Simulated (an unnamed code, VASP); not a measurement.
# ZrS2 in two plane-wave programs, part 2 of 2

Wanted: the spread between two codes on one cell, functional and k mesh. The cell is taken from a series of runs on this material, whose earlier steps may have relaxed, scaled, displaced or heated it; both programs get it as it stands.

VASP 6.6.1 and the unnamed code.

So far: The starting structure; VASP: zone-centre phonons, LDA.

### Step 2. VASP: zone-centre phonons, LDA (continued)

Level of this step: LDA; plane waves and PAW (Zr_sv, S) (VASP).

Numbers of over 12 decimals in the logs are rounded to 6 here.

OUTCAR, selected parts (step 2):

```text
ion  position               nearest neighbor table
   1  0.000  0.000  0.000-   2 2.53   3 2.53   3 2.53   2 2.53   2 2.53   3 2.53
   2  0.667  0.333  0.743-   1 2.53   1 2.53   1 2.53
   3  0.333  0.667  0.257-   1 2.53   1 2.53   1 2.53

  LATTYP: Found a hexagonal cell.
 ALAT       =     3.5952320858
 C/A-ratio  =     1.5726581384

 Subroutine GETGRP returns: Found 12 space group operations
 (whereof 12 operations were pure point group operations)

The static configuration has the point symmetry D_3d.

 Found    100 irreducible k-points:

   k-points           NKPTS =    100   k-points in BZ     NKDIM =    100   number of bands    NBANDS=     18

   dimension x,y,z NGX =    28 NGY =   28 NGZ =   42
   dimension x,y,z NGXF=    56 NGYF=   56 NGZF=   84

   ENCUT  =  500.0 eV  36.75 Ry    6.06 a.u.   6.55  6.55 10.31*2*pi/ulx,y,z

   NELECT =      24.0000    total number of electrons

 k-points in reciprocal lattice and weights: Automatic mesh
   0.00000000  0.00000000  0.00000000       0.001
   0.08333333 -0.00000000  0.00000000       0.007
   0.16666667  0.00000000  0.00000000       0.007
   0.25000000  0.00000000  0.00000000       0.007
   0.33333333  0.00000000  0.00000000       0.007
   0.41666667  0.00000000  0.00000000       0.007
   0.50000000  0.00000000  0.00000000       0.003
   0.08333333  0.08333333  0.00000000       0.007
   0.16666667  0.08333333  0.00000000       0.014
[...]
0.33333333  0.25000000  0.50000000       0.014
   0.33333333  0.33333333  0.50000000       0.002

 average (electrostatic) potential at core
       1 -78.0892       2 -85.6953       3 -85.6953

  Total        0.0254303      0.0254303      0.0301071      0.0000000      0.0000000      0.0000000
  in kB        0.6437491      0.6437491      0.7621382      0.0000000      0.0000000      0.0000000
  external PRESSURE =       0.6832121 kB  Pullay stress =       0.0000000 kB

  energy-cutoff  :      500.00
  volume of cell :       63.29
      direct lattice vectors                 reciprocal lattice vectors
     3.595232086  0.000000000  0.000000000     0.278146160  0.160587761  0.000000000
    -1.797616043  3.113562319  0.000000000     0.000000000  0.321175521  0.000000000
     0.000000000  0.000000000  5.654070999     0.000000000  0.000000000  0.176863715

 POSITION                                       TOTAL-FORCE (eV/Angst)
 -----------------------------------------------------------------------------------
      0.00000      0.00000      0.00000         0.000000      0.000000      0.000000
      1.79762      1.03785      4.20235         0.000000      0.000000     -0.020086
     -0.00000      2.07571      1.45172        -0.000000      0.000000      0.020086
 -----------------------------------------------------------------------------------
    total drift:                               -0.000000      0.000000      0.000000

 MACROSCOPIC STATIC DIELECTRIC TENSOR (including local field effects in DFT)
 ------------------------------------------------------
          13.386828    -0.000000     0.000000
           0.000000    13.386828     0.000000
           0.000000     0.000000     7.493946
 ------------------------------------------------------

 PIEZOELECTRIC TENSOR (including local field effects)  for field in x, y, z        (C/m^2)
          XX          YY          ZZ          XY          YZ          ZX
  --------------------------------------------------------------------------------
  x     0.00000     0.00000     0.00000     0.00000     0.00000     0.00000
  y     0.00000     0.00000     0.00000     0.00000     0.00000     0.00000
  z     0.00000     0.00000     0.00000     0.00000     0.00000     0.00000

 BORN EFFECTIVE CHARGES (including local field effects) (in |e|, cummulative output)
 ---------------------------------------------------------------------------------
 ion    1
    1     7.10023     0.00000     0.00000
    2     0.00000     7.10023     0.00000
    3     0.00000     0.00000     2.23053
 ion    2
    1    -3.55011     0.00000     0.00000
    2     0.00000    -3.55011    -0.00000
    3     0.00000     0.00000    -1.11526
 ion    3
    1    -3.55011     0.00000     0.00000
    2     0.00000    -3.55011    -0.00000
    3     0.00000     0.00000    -1.11526

 Eigenvectors and eigenvalues of the dynamical matrix
 ----------------------------------------------------

   1 f  =    9.808485 THz    61.628529 2PiTHz  327.175842 cm-1    40.564616 meV
             X         Y         Z           dx          dy          dz
      0.000000  0.000000  0.000000     0.000000   -0.000000   -0.642382
      1.797616  1.037854  4.202350     0.000000   -0.000000    0.541916
     -0.000000  2.075708  1.451721    -0.000000    0.000000    0.541916

   2 f  =    9.635287 THz    60.540294 2PiTHz  321.398581 cm-1    39.848327 meV
             X         Y         Z           dx          dy          dz
      0.000000  0.000000  0.000000     0.000000   -0.000000   -0.000000
      1.797616  1.037854  4.202350     0.000000   -0.000000    0.707107
     -0.000000  2.075708  1.451721    -0.000000    0.000000   -0.707107

   3 f  =    7.663763 THz    48.152841 2PiTHz  255.635606 cm-1    31.694761 meV
             X         Y         Z           dx          dy          dz
      0.000000  0.000000  0.000000    -0.000000    0.000000    0.000000
      1.797616  1.037854  4.202350     0.707107    0.000041   -0.000000
     -0.000000  2.075708  1.451721    -0.707107   -0.000041    0.000000

   4 f  =    7.663763 THz    48.152841 2PiTHz  255.635606 cm-1    31.694761 meV
             X         Y         Z           dx          dy          dz
      0.000000  0.000000  0.000000     0.000000    0.000000   -0.000000
      1.797616  1.037854  4.202350    -0.000041    0.707107    0.000000
     -0.000000  2.075708  1.451721     0.000041   -0.707107   -0.000000

   5 f  =    5.019133 THz    31.536141 2PiTHz  167.420247 cm-1    20.757456 meV
             X         Y         Z           dx          dy          dz
      0.000000  0.000000  0.000000    -0.648276   -0.000074   -0.000000
      1.797616  1.037854  4.202350     0.538395    0.000061    0.000000
     -0.000000  2.075708  1.451721     0.538395    0.000061   -0.000000

   6 f  =    5.019133 THz    31.536141 2PiTHz  167.420247 cm-1    20.757456 meV
             X         Y         Z           dx          dy          dz
      0.000000  0.000000  0.000000    -0.000074    0.648276   -0.000000
      1.797616  1.037854  4.202350     0.000061   -0.538395    0.000000
     -0.000000  2.075708  1.451721     0.000061   -0.538395    0.000000

   7 f/i=    0.001521 THz     0.009557 2PiTHz    0.050736 cm-1     0.006290 meV
             X         Y         Z           dx          dy          dz
      0.000000  0.000000  0.000000     0.000000    0.000000   -0.766385
      1.797616  1.037854  4.202350     0.000000    0.000000   -0.454232
     -0.000000  2.075708  1.451721     0.000000    0.000000   -0.454232

   8 f/i=    0.037952 THz     0.238460 2PiTHz    1.265943 cm-1     0.156957 meV
             X         Y         Z           dx          dy          dz
      0.000000  0.000000  0.000000    -0.585964   -0.486194   -0.000000
      1.797616  1.037854  4.202350    -0.352777   -0.292710   -0.000000
     -0.000000  2.075708  1.451721    -0.352777   -0.292710   -0.000000

   9 f/i=    0.037952 THz     0.238460 2PiTHz    1.265943 cm-1     0.156957 meV
             X         Y         Z           dx          dy          dz
      0.000000  0.000000  0.000000    -0.486194    0.585964    0.000000
      1.797616  1.037854  4.202350    -0.292710    0.352777    0.000000
     -0.000000  2.075708  1.451721    -0.292710    0.352777    0.000000

 MACROSCOPIC STATIC DIELECTRIC TENSOR IONIC CONTRIBUTION
 ------------------------------------------------------
          36.843378     0.000000    -0.000000
           0.000000    36.843378    -0.000000
          -0.000000    -0.000000     0.959723
 ------------------------------------------------------

 ELASTIC MODULI CONTR FROM IONIC RELAXATION (kBar)
 Direction    XX          YY          ZZ          XY          YZ          ZX
 --------------------------------------------------------------------------------
 XX        -551.1564   -335.4533   -667.5008     -0.0000    298.2262      0.0000
 YY        -335.4533   -551.1564   -667.5008     -0.0000   -298.2262      0.0000
 ZZ        -667.5008   -667.5008  -1005.0810     -0.0000      0.0000      0.0000
 XY          -0.0000     -0.0000     -0.0000   -107.8515      0.0000    267.7212
 YZ         298.2262   -298.2262      0.0000      0.0000   -824.6415     -0.0000
 ZX           0.0000      0.0000      0.0000    267.7212     -0.0000   -664.5676
 --------------------------------------------------------------------------------

 PIEZOELECTRIC TENSOR IONIC CONTR  for field in x, y, z        (C/m^2)
          XX          YY          ZZ          XY          YZ          ZX
  --------------------------------------------------------------------------------
  x    -0.00000    -0.00000    -0.00000     0.00000    -0.00000    -0.00000
  y     0.00000    -0.00000    -0.00000     0.00000    -0.00000    -0.00000
  z    -0.00000    -0.00000    -0.00000     0.00000    -0.00000    -0.00000
```

The dielectric response converges more slowly with the mesh than energies do, so tensor and charges may still move on a finer one.

### Step 3. The unnamed code: zone-centre phonons, LDA

The unnamed code runs on its default PAW (the set named soft_2) files.

The same cell, functional (in two slightly different forms) and mesh now go to the unnamed code, which takes its cutoff from its data sets.

Input file input.yaml:

```yaml
crystal:
  lattice:
    - [3.5952320858, 0.0, 0.0]
    - [-1.7976160429, 3.1135623188, 0.0]
    - [0.0, 0.0, 5.6540709991]
  atoms:
    - { symbol: Zr, position: [0.0, 0.0, 0.0] }
    - { symbol: S, position: [0.6666666667, 0.3333333333, 0.7432432613] }
    - { symbol: S, position: [0.3333333333, 0.6666666667, 0.2567567387] }
kpoints:
  mp_grid: { grid: [12, 12, 6] }
hamiltonian:
  xc: lda
scf:
  occupations: { method: fixed }
output:
  eigenvalues: true
phonons:
  method: dfpt
  dielectric: true
  rigid_motions: translations
```

Command:

```
dft run input.yaml --threads 4 --pin off --max-ram 16384MiB --backend cpu --events-out ev --progress --plain --runs-dir out
```

What it wrote:

```text
Engine: dft, aarch64-unknown-linux-gnu
Pseudopotentials: kind: paw
Pseudopotential: Zr, paw, valence charge 12, recommended cutoff 420 eV (normal), Zr.paw
Pseudopotential: S, paw, valence charge 6, recommended cutoff 420 eV (normal), S.paw
Functional definition: SPW92
  exchange = slater_x
  correlation = pw_c
Crystal: 3 atoms, lattice volume = 63.292 Å³
Basis set: ecut = 420 eV, 1231 PW (Γ), exchange–correlation on 50×50×80 points (8 copies of the dense FFT grid, shifted against one another)
Bands: 16, of which v1, the nominal top of the filled ones, is band 12 counted from 1 (11 counted from 0)
Symmetry: 12 space group operations
k-points: 242 of 864 (irreducible under 2 space group operations, time reversal used)
Non-local potential: Zr, projectors of the file, l = 0: 3, l = 1: 2, l = 2: 2, l = 3: 2
Non-local potential: S, projectors of the file, l = 0: 2, l = 1: 2, l = 2: 2
PAW form: soft (Blöchl's): semilocal exchange-correlation on the pseudo side does not see the compensation charge
PAW frozen core: Zr, regenerated for the run's functional, and the local potential with it (the file was generated under x = pbe(κ = 0.804, μ = 0.219515), c = pbe(β = 0.066725))
PAW frozen core: S, regenerated for the run's functional, and the local potential with it (the file was generated under x = pbe(κ = 0.804, μ = 0.219515), c = pbe(β = 0.066725))
PAW one-centre angular grid: Zr, 590 points (default); XC on 64 Gauss nodes
PAW one-centre angular grid: S, 110 points (default); XC on 64 Gauss nodes
Initial density: superposition of atomic densities (neutral atoms: chi_scale 0, normalization atom), corrected by the library's trained network
Initial wavefunctions: pseudopotential atomic-orbital guess
Functional: x = slater, c = lda
SCF iter   1: F=—  HF=-5821.284129 eV  |F-HF|=—  |Δ(HF+E_count)|=         —  Δρ=6.67e-3  dr2=4.09e-2  ethr=1.77e-3  ⟨swp⟩=4.7  Hψ=18971  notcnv=0  defer=380
preconditioner: auto → Resta (q_TF=auto, 2.321 Å⁻¹)  ε∞=6.6  [insulator: Δε(μ)=0.388 eV  Ē_g=7.883 eV  n_scr=22 (ndim 8)  ℏωp=18.7 eV  f_vac=0.007  ε∞_Penn≈6.6]
SCF iter   2: F=—  HF=-5821.276757 eV  |F-HF|=—  |Δ(HF+E_count)|=   7.37e-3  Δρ=2.97e-3  dr2=2.76e-3  ethr=1.71e-4  ⟨swp⟩=2.0  Hψ=6288  notcnv=0  defer=480
SCF iter   3: F=—  HF=-5821.276291 eV  |F-HF|=—  |Δ(HF+E_count)|=   4.65e-4  Δρ=1.32e-3  dr2=6.91e-4  ethr=1.15e-5  ⟨swp⟩=1.0  Hψ=3877  notcnv=0  defer=480
SCF iter   4: F=—  HF=-5821.276197 eV  |F-HF|=—  |Δ(HF+E_count)|=   9.40e-5  Δρ=1.39e-4  dr2=2.22e-5  ethr=2.88e-6  ⟨swp⟩=1.6  Hψ=4822  notcnv=0  defer=5
SCF iter   5: F=—  HF=-5821.276198 eV  |F-HF|=—  |Δ(HF+E_count)|=   1.02e-6  Δρ=3.71e-5  dr2=1.05e-6  ethr=9.25e-8  ⟨swp⟩=2.5  Hψ=5913  notcnv=0
SCF iter   6: F=—  HF=-5821.276199 eV  |F-HF|=—  |Δ(HF+E_count)|=   6.83e-7  Δρ=5.40e-6  dr2=2.46e-8  ethr=4.39e-9  ⟨swp⟩=2.0  Hψ=5668  notcnv=0
SCF iter   7: F=—  HF=-5821.276199 eV  |F-HF|=—  |Δ(HF+E_count)|=   1.07e-8  Δρ=1.05e-6  dr2=9.95e-10  ethr=1.02e-10  ⟨swp⟩=2.6  Hψ=6017  notcnv=0
SCF iter   8: F=-5821.276199 eV  HF=-5821.276199 eV  |F-HF|=2.73e-12  |Δ(HF+E_count)|=  3.03e-10  Δρ=2.43e-7  dr2=4.28e-11  ethr=1.00e-12  ⟨swp⟩=7.1  Hψ=21766  notcnv=0
SCF 1 converged in 8 iterations: F = -5821.276199 eV  dr2 = 4.28e-11
  greatest PAW one-centre occupation: 0.997 electrons in one spin orbital (limit 2), on the Zr atom at site 0 (counted from 0), in its partial waves of l = 0
DFPT response loops at Γ: preconditioner auto → Resta (q_TF=auto, 2.321 Å⁻¹)  ε∞=11.3 (no band partly filled); β = 1.00, the filter's whole step (`scf.mixing.beta` (0.50) is not read by the response loops at its default; to damp them type it under 1.00, their step now; it binds the ground state too); Broyden in place of MSR1
── the response to a field inside a basis, on 12×12×6 k-points: an SCF that follows is theirs, and a resumed run solves both again ──
Bands: 13, of which v1, the nominal top of the filled ones, is band 12 counted from 1 (11 counted from 0)
k-points: 234 of 864 (irreducible under 4 space group operations)
Initial density: handed on by an earlier stage of this run
Initial wavefunctions: pseudopotential atomic-orbital guess (no wavefunctions were taken with the density)
Eigensolver: Dense (234 Hₖ)
SCF iter   1: F=—  HF=-5821.274408 eV  |F-HF|=—  |Δ(HF+E_count)|=         —  Δρ=7.52e-5  dr2=7.60e-7  ethr=1.00e-1
preconditioner: auto → Resta (q_TF=auto, 2.321 Å⁻¹)  ε∞=9.7  [insulator: Δε(μ)=0.633 eV  Ē_g=6.324 eV  n_scr=22 (ndim 8)  ℏωp=18.7 eV  f_vac=0.004  ε∞_Penn≈9.7]
SCF iter   2: F=—  HF=-5821.274408 eV  |F-HF|=—  |Δ(HF+E_count)|=   3.68e-7  Δρ=4.04e-5  dr2=1.67e-7  ethr=3.16e-9
SCF iter   3: F=-5821.274409 eV  HF=-5821.274409 eV  |F-HF|=5.42e-9  |Δ(HF+E_count)|=   1.66e-7  Δρ=4.89e-6  dr2=1.15e-8  ethr=6.95e-10
SCF 1 converged in 3 iterations: F = -5821.274409 eV  dr2 = 1.15e-8
DFPT response loops at Γ: preconditioner auto → Resta (q_TF=auto, 2.321 Å⁻¹)  ε∞=9.7 (no band partly filled); β = 1.00, the filter's whole step (`scf.mixing.beta` (0.50) is not read by the response loops at its default; to damp them type it under 1.00, their step now; it binds the ground state too); Broyden in place of MSR1
WARN: field response: ε∞ stands inside a basis, on 12×12×6 points; the force constants stand on the 12×12×6 k-mesh, whose period is 13.70 times the interband length at k = (0.0000, 0.0000, 0.0000), direct gap 1.297 eV, under 14: take them and everything formed from them as unconverged, and compare with a denser kpoints.mp_grid
SCF converged after 8 iterations
Free energy (F): -5821.276199 eV
Harris-Foulkes:  -5821.276199 eV  (|F-HF|=2.73e-12)
Internal energy: -5821.276199 eV  (E = F + TS)
E sigma→0 (E₀):  -5821.276199 eV
Fermi energy:    8.059893 eV
--- Per-component energies (eV) ---
  E_band       = -146.695054
  E_kinetic    = 549.923357
  E_local      = -1204.940059  (includes V_loc(G=0)·N_el)
  E_nonlocal   = 141.061656
  E_hartree    = 414.572799
  E_xc         = -354.621934
  E_vxc        = -368.142815  (∫ρ·V_xc dr)
  E_paw        = -3986.196880  (= ΣΔE_a)
  E_vpaw       = -93.742749  (= ΣTr[D̂ρ^β])
  E_aug_tail   = 0.000025  (compensation charges beyond the density's cutoff)
  E_ewald      = -1381.751959
  E_core_change = 0.676796  (= ΣΔE_core)
  E_smearing   = -0.000000  (= −TS)
  E_closure    = -0.000000  (closes the sum)
  Σ components = -5821.276199   (vs F -5821.276199, Δ=0.00e0)
--- Band table (eV; the first three rows and the last of 242) ---
  k-point 0: bands = [... 8 lower, 4.9677, 7.8230, 7.8230, 8.0599, 9.3572, 9.3572, 10.0447, 12.7072]
  k-point 1: bands = [... 8 lower, 4.9836, 7.4915, 7.7635, 7.7635, 9.3423, 9.3423, 10.2600, 12.8500]
  k-point 2: bands = [... 8 lower, 5.0167, 6.4232, 7.6483, 7.6483, 9.3116, 9.3116, 10.4664, 13.1563]
  k-point 241: bands = [... 8 lower, 5.3851, 5.4036, 5.9982, 6.5076, 9.9239, 10.1576, 11.4232, 12.8442]
--- Phonons (Γ-DFPT): 4 representative perturbations + reference, on 242 of 864 k-points (Σ response iterations 12) ---
  k mesh reduced under 2 symmetry operations, with k and −k counted as one. Each operation leaves every solved perturbation unchanged. A smaller set is not considered because the run solves the response to a homogeneous field
  ASR residual: 1.827e-4 → 0.000e0 eV/Å²; symmetrization residual: 4.204e-6 eV/Å²
  ASR residual per site (eV/Å²): 1.83e-4 6.43e-5 6.43e-5
  Γ frequencies (cm⁻¹): 0.00 0.00 0.00 165.39 165.39 255.15 255.15 320.90 326.24
  ε∞ (high-frequency dielectric tensor):
       13.142246    -0.000000     0.000000
        0.000000    13.142246     0.000000
        0.000000    -0.000000     7.486294
  ε⁰ (static dielectric tensor: ions relaxed, cell fixed):
       50.528182     0.000000     0.000000
        0.000000    50.528182     0.000000
        0.000000     0.000000     8.447571
  ε⁰ − ε∞ (ionic part):
       37.385937     0.000000     0.000000
        0.000000    37.385937     0.000000
        0.000000     0.000000     0.961277
  softest optical mode at Γ: 165.39 cm⁻¹; the repairs (sum rule, projections) moved no ω² at Γ by more than (0.93 cm⁻¹)²
  Born effective charges Z* (e; rows j = field, columns β = displacement):
    site 0:
         7.03759    0.00000    0.00000
        -0.00000    7.03759   -0.00000
         0.00000   -0.00000    2.22603
    site 1:
        -3.51879   -0.00000   -0.00000
         0.00000   -3.51879    0.00000
        -0.00000    0.00000   -1.11302
    site 2:
        -3.51879   -0.00000   -0.00000
         0.00000   -3.51879    0.00000
        -0.00000   -0.00000   -1.11302
  Z* charge neutrality: 5.153e-3 e pre-enforcement
  solved inside a basis spanned on kpoints, on 12×12×6 k-points, its susceptibility summed on 16×16×10: ε∞ is read to err by 6.2e-2, Z* by 6.6e-2 e (field_mesh: kpoints solves on kpoints); Z* is corrected for what the basis lacks
  optical modes at Γ without the LO–TO term, one row a degenerate level:
      ω (cm⁻¹)  modes    IR ((D/Å)²/amu)
        165.39      2            60.6926
        255.15      2             0.0000
        320.90      1             0.0000
        326.24      1             3.0361
  optical modes at Γ + LO–TO along q̂ = [1.0000, 0.0000, 0.0000]:
      ω (cm⁻¹)  modes    IR ((D/Å)²/amu)
        165.39      1            30.3463
        255.15      2             0.0000
[...]
optical modes at Γ + LO–TO along q̂ = [0.0000, 1.0000, 0.0000]:
      ω (cm⁻¹)  modes    IR ((D/Å)²/amu)
[...]
255.15      2             0.0000
        320.90      1             0.0000
        324.29      1            30.3463
        326.24      1             3.0361
  optical modes at Γ + LO–TO along q̂ = [0.0000, 0.0000, 1.0000]:
      ω (cm⁻¹)  modes    IR ((D/Å)²/amu)
        165.39      2            60.6926
        255.15      2             0.0000
        320.90      1             0.0000
        346.56      1             3.0361
```

Elapsed: 74 s, on 4 threads of Arm Neoverse V1, shared host; peak memory 1.3 GiB.

In the SCF lines HF is the Harris–Foulkes energy and dr2 the Hartree energy of the density residual, in eV; the loop may stop once dr2 is under the threshold and the program's other checks hold. Hψ counts applications of the Hamiltonian.

### Step 4. Differences

Known differences besides the potentials themselves: the two LDA forms differ slightly; fixed occupations in the unnamed code, narrow Gaussian smearing in VASP; VASP's response is taken on the typed mesh, the unnamed code refines its own for the field response alone; the cutoff is 420 eV in the unnamed code and 500 eV in VASP; VASP's log shows a relativistic correction to its local exchange, the unnamed code's none. Total energies have different zeros and are not compared.

Both answers:

```
                                     quantity  unnamed  VASP  difference
                                        ε∞ xx   13.14  13.39     -1.83 %
                                        ε∞ yy   13.14  13.39     -1.83 %
                                        ε∞ zz    7.49   7.49     -0.10 %
Born charge of Zr1 (mean of the diagonal) (e)    5.43   5.48       -0.04
 Born charge of S2 (mean of the diagonal) (e)   -2.72  -2.74       +0.02
                   optical mode 1 to 2 (cm⁻¹)   165.4  167.4     -1.21 %
                   optical mode 3 to 4 (cm⁻¹)   255.2  255.6     -0.19 %
                        optical mode 5 (cm⁻¹)   320.9  321.4     -0.16 %
                        optical mode 6 (cm⁻¹)   326.2  327.2     -0.29 %
```

Modes are paired by rising frequency, not by their patterns, so a pair may set unlike modes beside each other; they are those without the splitting of longitudinal modes.

### Step 5. What came out

```
r.m.s. difference of the optical zone-centre modes, each program's sorted by frequency (zone-centre phonons, LDA) : 1.3 cm⁻¹
difference in ε∞ xx (zone-centre phonons, LDA)                                                                    : -1.8 %
```

What this shows: The r.m.s. difference of the optical zone-centre modes, each program's sorted by frequency is 1.3 cm⁻¹ (zone-centre phonons, LDA). Among the rows given in per cent, the largest difference of the zone-centre phonons, LDA pair is in ε∞ xx, -1.8 %. Such differences can come from data sets, numerical settings and the points named under the comparisons, not from the functional's error against experiment.

[Lines on the potential files, build, host, timing and source positions are cut from VASP's logs without a mark.]

[Logs are printed without paths, hosts, clocks, repeated set-up lines and the standing remarks that a program may print on its own settings, such as how far it seeks lower states.]

[Hosts, paths, dates, database ids (printed as entryN), source tags and the programs' standing remarks are cut or masked in the printed files.]

[VASP runs that did not converge can be left out without a line of their own.]
